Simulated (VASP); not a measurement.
Set up this calculation in VASP 6.6.1, as the native input.

| Item | Value |
| --- | --- |
| Task | single point |
| Functional | PBEsol |
| Potentials or basis | VASP PAW PBE potentials, release 64 (Fe, Sb) |
| Cutoff | 520 eV |
| k mesh | 12 × 12 × 8 |
| Occupations | gaussian, width 0.1 eV |
| Spin | collinear spin, ferromagnetic start |
| Starting moments | [1.32, 1.32, 0.0, 0.0] μB |
| Dipole correction | no |
| Further INCAR settings | ALGO = Normal; EDIFF = 1e-07; NBANDS = 25 |

The structure of FeSb lies in POSCAR:

```
FeSb
1.0
    3.8148861073      0.0000000000      0.0000000000
   -1.9074430536      3.3037882815      0.0000000000
    0.0000000000      0.0000000000      4.8224956443
Fe Sb
2 2
Direct
    0.0000000000      0.0000000000      0.0000000000
    0.0000000000      0.0000000000      0.5000000000
    0.3333333333      0.6666666667      0.2500000000
    0.6666666667      0.3333333333      0.7500000000
```

One way to write it, as run:

INCAR

```
ALGO = Normal ; EDIFF = 1E-7
ENCUT = 520 ; GGA = PS
ISIF = 2 ; ISMEAR = 0
ISPIN = 2 ; LASPH = True
LCHARG = False ; LMAXMIX = 4
LORBIT = 11 ; LREAL = False
LWAVE = False ; MAGMOM = 1.32 1.32 0 0
NBANDS = 25 ; NELM = 150
PREC = Accurate ; SIGMA = 0.1
```

KPOINTS

```
k-points
0
Gamma
  12 12 8
```

Potentials or basis: VASP PAW PBE potentials, release 64 (Fe, Sb).

Launch:

```sh
$ cat potpaw_PBE.64/Fe/POTCAR potpaw_PBE.64/Sb/POTCAR > POTCAR
$ mpirun -np 1 vasp_std > vasp.out
```

It gave:

| Quantity | Value |
| --- | --- |
| Pressure | 16.5 GPa |
| Net moment | 1.79 μB per cell |
| Site moments | Fe +0.95; Sb -0.05 μB |
| Valence electrons inside the program's atomic spheres | Fe 7.66; Sb 2.57 |

Caveat: the cell stands under pressure; the PAW data sets were made with another functional, which shifts forces and pressure a little; the run started ferromagnetic, and an antiferromagnetic order may lie lower in energy.

Run time: 110 s on 1 thread of Intel(R) Xeon(R) 6975P-C (Granite Rapids) (shared host), peak memory 0.34 GiB.
